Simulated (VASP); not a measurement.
# Y2C (R-3m) in VASP: single point with PBEsol

Aim: the single point of Y2C with PBEsol.

Everything below comes from runs of VASP 6.6.1. Logs are shortened: lines on timing, memory, paths and dates and some standing lists are left out, and cuts for length are marked.

### Step 1. The cell of the first run

The structure is trigonal, space group R-3m (No. 166). Conventional cell: a = 3.565 Å, b = 3.565 Å, c = 18.250 Å, α = 90.00°, β = 90.00°, γ = 120.00°. Within 3.2 Å of Y (site symmetry 3m) lie 3 C at 2.45 Å. Within 3.2 Å of C (site symmetry -3m) lie 6 Y at 2.45 Å.

### Step 2. Single point, PBEsol

INCAR reads:

```
PREC = Accurate
ENCUT = 520
EDIFF = 1E-6
ISMEAR = -1
SIGMA = 0.1
LREAL = F
LASPH = T
NELM = 60
ALGO = Normal
ISIF = 2
LWAVE = F
LCHARG = F
GGA = PS
NBANDS = 20
```

KPOINTS reads:

```
Automatic mesh
0
Gamma
  12 12 12
```

POSCAR reads:

```
Y2C
1.0
    1.7826614629      1.0292200755      6.0832232866
   -1.7826614629      1.0292200755      6.0832232866
    0.0000000000     -2.0584401510      6.0832232866
Y C
2 1
Direct
    0.2602163382      0.2602163382      0.2602163382
    0.7397836618      0.7397836618      0.7397836618
    0.0000000000      0.0000000000      0.0000000000
```

Potentials or basis: VASP PAW PBE potentials, release 64 (Y_sv, C).

Command:

```bash
cat potpaw_PBE.64/Y_sv/POTCAR potpaw_PBE.64/C/POTCAR > POTCAR
mpirun -np 1 vasp_std > vasp.out
```

OUTCAR:

```text
PREC = Accurate
   ENCUT = 520
   EDIFF = 1E-6
   ISMEAR = -1
   LREAL = F
   LASPH = T
   NELM = 60
   ISIF = 2
   GGA = PS

 ion  position               nearest neighbor table
   1  0.260  0.260  0.260-   3 2.45   3 2.45   3 2.45   2 3.37   2 3.37   2 3.37   2 3.99   2 3.99
                             2 3.99
   2  0.740  0.740  0.740-   3 2.45   3 2.45   3 2.45   1 3.37   1 3.37   1 3.37   1 3.99   1 3.99
                             1 3.99
   3  0.000  0.000  0.000-   2 2.45   2 2.45   1 2.45   1 2.45   2 2.45   1 2.45

  LATTYP: Found a trigonal (rhomboedric) cell.
 ALAT       =     6.4220542983
 COS(alpha) =     0.8458939100

  Lattice vectors:

 A1 = (   1.7826614629,   1.0292200755,   6.0832232866)
 A2 = (  -1.7826614629,   1.0292200755,   6.0832232866)
 A3 = (   0.0000000000,  -2.0584401510,   6.0832232866)

Analysis of symmetry for initial positions (statically):
=====================================================================
 Subroutine PRICEL returns:
 Original cell was already a primitive cell.

 Routine SETGRP: Setting up the symmetry group for a
 trigonal (rhombohedral) supercell.

 Subroutine GETGRP returns: Found 12 space group operations
 (whereof 12 operations were pure point group operations)
 out of a pool of 12 trial point group operations.

The static configuration has the point symmetry D_3d.

Analysis of symmetry for dynamics (positions and initial velocities):
=====================================================================
 Subroutine PRICEL returns:
 Original cell was already a primitive cell.

 Routine SETGRP: Setting up the symmetry group for a
 trigonal (rhombohedral) supercell.

 Subroutine GETGRP returns: Found 12 space group operations
 (whereof 12 operations were pure point group operations)
 out of a pool of 12 trial point group operations.

The dynamic configuration has the point symmetry D_3d.

 Subroutine INISYM returns: Found 12 space group operations
 (whereof 12 operations are pure point group operations),
 and found     1 'primitive' translations

----------------------------------------------------------------------------------------

                                     Primitive cell

  volume of cell :      66.9672

  direct lattice vectors                    reciprocal lattice vectors
     1.782661463  1.029220076  6.083223287     0.280479502  0.161934916  0.054795512
    -1.782661463  1.029220076  6.083223287    -0.280479502  0.161934916  0.054795512
     0.000000000 -2.058440151  6.083223287     0.000000000 -0.323869832  0.054795512

  length of vectors
     6.422054298  6.422054298  6.422054298     0.328472551  0.328472551  0.328472551

  position of ions in fractional coordinates (direct lattice)
     0.260216338  0.260216338  0.260216338
     0.739783662  0.739783662  0.739783662
     0.000000000  0.000000000  0.000000000

  ion indices of the primitive-cell ions
   primitive index   ion index
                 1           1
                 2           2
                 3           3

----------------------------------------------------------------------------------------

 KPOINTS: Automatic mesh

Automatic generation of k-mesh.
 Grid dimensions read from file:
 generate k-points for:   12   12   12

 Generating k-lattice:

  Cartesian coordinates                     Fractional coordinates (reciprocal lattice)
     0.023373292  0.013494576  0.004566293     0.083333333  0.000000000 -0.000000000
    -0.023373292  0.013494576  0.004566293     0.000000000  0.083333333 -0.000000000
     0.000000000 -0.026989153  0.004566293    -0.000000000 -0.000000000  0.083333333

  Length of vectors
     0.027372713  0.027372713  0.027372713

  Shift w.r.t. Gamma in fractional coordinates (k-lattice)
     0.000000000  0.000000000  0.000000000

 Subroutine IBZKPT returns following result:
 ===========================================

 Found    189 irreducible k-points:

 Following reciprocal coordinates:
            Coordinates               Weight
  0.000000  0.000000  0.000000      1.000000
  0.083333  0.000000  0.000000      6.000000
  0.166667  0.000000  0.000000      6.000000
  0.250000  0.000000  0.000000      6.000000
  0.333333  0.000000 -0.000000      6.000000
  0.416667  0.000000  0.000000      6.000000
[... 16 lines left out ...]
  0.500000  0.166667  0.000000     12.000000
 -0.416667  0.166667 -0.000000     12.000000
 [... further k-points ...]
   k-points           NKPTS =    189   k-points in BZ     NKDIM =    189   number of bands    NBANDS=     20
   number of dos      NEDOS =    301   number of ions     NIONS =      3
   total plane-waves  NPLWV = 110592
   dimension x,y,z NGX =    48 NGY =   48 NGZ =   48
   dimension x,y,z NGXF=    96 NGYF=   96 NGZF=   96
   ions per type =               2   1
   NGX,Y,Z   is equivalent  to a cutoff of  12.43, 12.43, 12.43 a.u.
   NGXF,Y,Z  is equivalent  to a cutoff of  24.85, 24.85, 24.85 a.u.
 SYSTEM =  unknown system
   PREC   = accura    normal or accurate (medium, high low for compatibility)
   ISTART =      0    job   : 0-new  1-cont  2-samecut
   ICHARG =      2    charge: 1-file 2-atom 10-const
   ISPIN  =      1    spin polarized calculation?
   LNONCOLLINEAR =      F non collinear calculations
   LSORBIT =      F    spin-orbit coupling
   LASPH  =      T    aspherical Exc in radial PAW
   ENCUT  =  520.0 eV  38.22 Ry    6.18 a.u.  11.94 11.94 11.94*2*pi/ulx,y,z
   NELM   =     60;   NELMIN=  2; NELMDL= -5     # of ELM steps
   EDIFF  = 0.1E-05   stopping-criterion for ELM
   LREAL  =      F    real-space projection
   EDIFFG = 0.1E-04   stopping-criterion for IOM
   NSW    =      0    number of steps for IOM
   IBRION =     -1    ionic relax: 0-MD 1-quasi-New 2-CG
   NFREE  =      0    steps in history (QN), initial steepest desc. (CG)
   ISIF   =      2    stress and relaxation
   ISYM   =      2    0-nonsym 1-usesym 2-fastsym
   POTIM  = 0.5000    time-step for ionic-motion
   TEBEG  =    0.0;   TEEND  =   0.0 temperature during run
   PSTRESS=    0.0 pullay stress
   NELECT =      26.0000    total number of electrons
   NUPDOWN=      -1.0000    fix difference up-down
   EMIN   =  10.00;   EMAX   =-10.00  energy-range for DOS
   EFERMI =   0.00;   METHOD = LEGACY
   ISMEAR =    -1;   SIGMA  =   0.10  broadening in eV -4-tet -1-fermi 0-gaus
   EFERMI_NEDOS =   21; number of points for ismear=-14 and -15
   IALGO  =     38    algorithm
   IMIX   =      4    mixing-type and parameters
     AMIX     =   0.40;   BMIX     =  1.00
     AMIX_MAG =   1.60;   BMIX_MAG =  1.00
  volume/ion in A,a.u.               =      22.32       150.64
  Fermi-wavevector in a.u.,A,eV,Ry     =   1.194296  2.256892 19.406567  1.426342
  Thomas-Fermi vector in A             =   2.330289
   LORBIT       =      0    0 simple, 1 ext, 2 COOP (PROOUT), +10 PAW based schemes
   GGA     = PS    functional components
   LHFCALC =     F    Hartree Fock is set to
   AEXX    =    0.0000 exact exchange contribution
   IVDW    =     0    specifies the selected vdW correction
   LEPSILON=     F    determine dielectric tensor
   LRPA    =     F    only Hartree local field effects (RPA)
 non-spin polarized calculation
  energy-cutoff  :      520.00
  volume of cell :       66.97
 maximum number of plane-waves:      1840
   NGX = 23   NGY = 23   NGZ = 23

 number of electron      26.0000001 magnetization

 Free energy of the ion-electron system (eV)
  ---------------------------------------------------
  ext. energy  EPLUGINS =         0.00000000
  ---------------------------------------------------
  free energy    TOTEN  =       -24.31989930 eV

  energy without entropy =      -24.23326931  energy(sigma->0) =      -24.27658430

 E-fermi :   3.3189     XC(G=0): -10.0271

 val. band max:        3.3147732667   @ k =  -0.2500   0.5000   0.2500
 cond. band min:       3.3198074739   @ k =   0.4167   0.4167   0.0000
 fundamental gap:      0.0050342072
 Fermi energy:         3.3189204039

 k-point     1 :       0.0000    0.0000    0.0000
  band No.  band energies     occupation
      1     -38.5240      2.00000
      2     -38.4400      2.00000
      3     -18.9558      2.00000
      4     -18.3554      2.00000
      5     -18.3554      2.00000
      6     -18.2779      2.00000
[... 12 lines left out ...]
     19       7.5714      0.00000
     20       8.2482      0.00000

 k-point     2 :       0.0833    0.0000    0.0000
  band No.  band energies     occupation
      1     -38.5193      2.00000
      2     -38.4379      2.00000
      3     -18.9426      2.00000
      4     -18.3990      2.00000
      5     -18.3667      2.00000
      6     -18.3128      2.00000
[... 12 lines left out ...]
     19       7.8698      0.00000
     20       8.4237      0.00000

 k-point     3 :       0.1667    0.0000    0.0000
  band No.  band energies     occupation
      1     -38.5060      2.00000
      2     -38.4324      2.00000
      3     -18.9078      2.00000
      4     -18.5071      2.00000
      5     -18.4028      2.00000
      6     -18.3966      2.00000
[... 12 lines left out ...]
     19       7.6605      0.00000
     20       8.5356      0.00000

 k-point     4 :       0.2500    0.0000    0.0000
  band No.  band energies     occupation
      1     -38.4870      2.00000
      2     -38.4255      2.00000
      3     -18.8702      2.00000
      4     -18.6437      2.00000
      5     -18.5080      2.00000
      6     -18.4355      2.00000
[... 12 lines left out ...]
     19       7.6753      0.00000
     20       8.5014      0.00000

 k-point     5 :       0.3333    0.0000   -0.0000
  band No.  band energies     occupation
      1     -38.4663      2.00000
      2     -38.4202      2.00000
      3     -18.8772      2.00000
      4     -18.7600      2.00000
      5     -18.5674      2.00000
      6     -18.4729      2.00000
[... 12 lines left out ...]
     19       8.3045      0.00000
     20       8.4332      0.00000
[... 353 lines left out ...]
      6     -18.4242      2.00000
[... 12 lines left out ...]
     19       8.1082      0.00000
     20       8.9944      0.00000

 k-point    22 :       0.4167    0.1667    0.0000
  band No.  band energies     occupation
      1     -38.4579      2.00000
      2     -38.4192      2.00000
      3     -18.8746      2.00000
      4     -18.7477      2.00000
      5     -18.6236      2.00000
      6     -18.4664      2.00000
[... 12 lines left out ...]
     19       8.3243      0.00000
     20       9.0005      0.00000

 k-point    23 :       0.5000    0.1667    0.0000
  band No.  band energies     occupation
      1     -38.4421      2.00000
      2     -38.4185      2.00000
      3     -18.9078      2.00000
      4     -18.8020      2.00000
      5     -18.6249      2.00000
      6     -18.5206      2.00000
[... 12 lines left out ...]
     19       8.5740      0.00000
     20       8.7333      0.00000

 k-point    24 :      -0.4167    0.1667   -0.0000
  band No.  band energies     occupation
      1     -38.4354      2.00000
      2     -38.4191      2.00000
      3     -18.9222      2.00000
      4     -18.8199      2.00000
      5     -18.6261      2.00000
      6     -18.5429      2.00000
[... 12 lines left out ...]
     19       8.3341      0.00000
     20       8.8823      0.00000

 [... further k-points ...]
[... 5 lines left out ...]
  --------------------------------------------------------------------------------------
  -------------------------------------------------------------------------------------
  Total       -0.0375829     -0.0375829     -0.0314537      0.0000000     -0.0000000      0.0000000
  in kB       -0.8991626     -0.8991626     -0.7525232      0.0000000     -0.0000000      0.0000000
  external PRESSURE =      -0.8502828 kB  Pullay stress =       0.0000000 kB

 VOLUME and BASIS-vectors are now :
 -----------------------------------------------------------------------------
  energy-cutoff  :      520.00
  volume of cell :       66.97
      direct lattice vectors                 reciprocal lattice vectors
     1.782661463  1.029220076  6.083223287     0.280479502  0.161934916  0.054795512
    -1.782661463  1.029220076  6.083223287    -0.280479502  0.161934916  0.054795512
     0.000000000 -2.058440151  6.083223287     0.000000000 -0.323869832  0.054795512

 POSITION                                       TOTAL-FORCE (eV/Angst)
 -----------------------------------------------------------------------------------
      0.00000      0.00000      4.74886        -0.000000      0.000000      0.001209
      0.00000      0.00000     13.50081        -0.000000      0.000000     -0.001209
      0.00000      0.00000      0.00000         0.000000     -0.000000      0.000000
 -----------------------------------------------------------------------------------
    total drift:                                0.000000     -0.000000      0.000000

  FREE ENERGIE OF THE ION-ELECTRON SYSTEM (eV)
  ---------------------------------------------------
  free  energy   TOTEN  =       -24.3198992956 eV

  energy  without entropy=      -24.2332693079  energy(sigma->0) =      -24.27658430
```

It took 11 min on 1 thread of AMD EPYC 7R43 (Zen 3), shared host; peak memory 0.47 GiB.

Results:

- Free energy: -24.3199 eV
- Pressure: -0.1 GPa
- Band gap on the k mesh: zero (band 13 reaches 3.41 eV, above the bottom of band 14 at 3.01 eV)

Levels at points of the mesh, in eV from the Fermi level:
```
           k point  band 10  band 11  band 12  band 13  band 14  band 15  band 16  band 17
(0.00, 0.00, 0.00)    -3.51    -1.94    -1.38    -1.38     2.11     2.16     2.16     4.01
(0.50, 0.00, 0.00)    -2.95    -1.56    -1.17    -0.33    -0.04     0.86     3.56     3.93
(0.50, 0.50, 0.00)    -3.29    -1.45    -1.27    -0.51    -0.02     1.41     3.68     4.48
(0.50, 0.50, 0.50)    -4.06    -1.32    -1.32    -0.77     0.97     2.34     2.34     3.88
```

Caveat: the PAW data sets were made with another functional, which shifts forces and pressure a little.
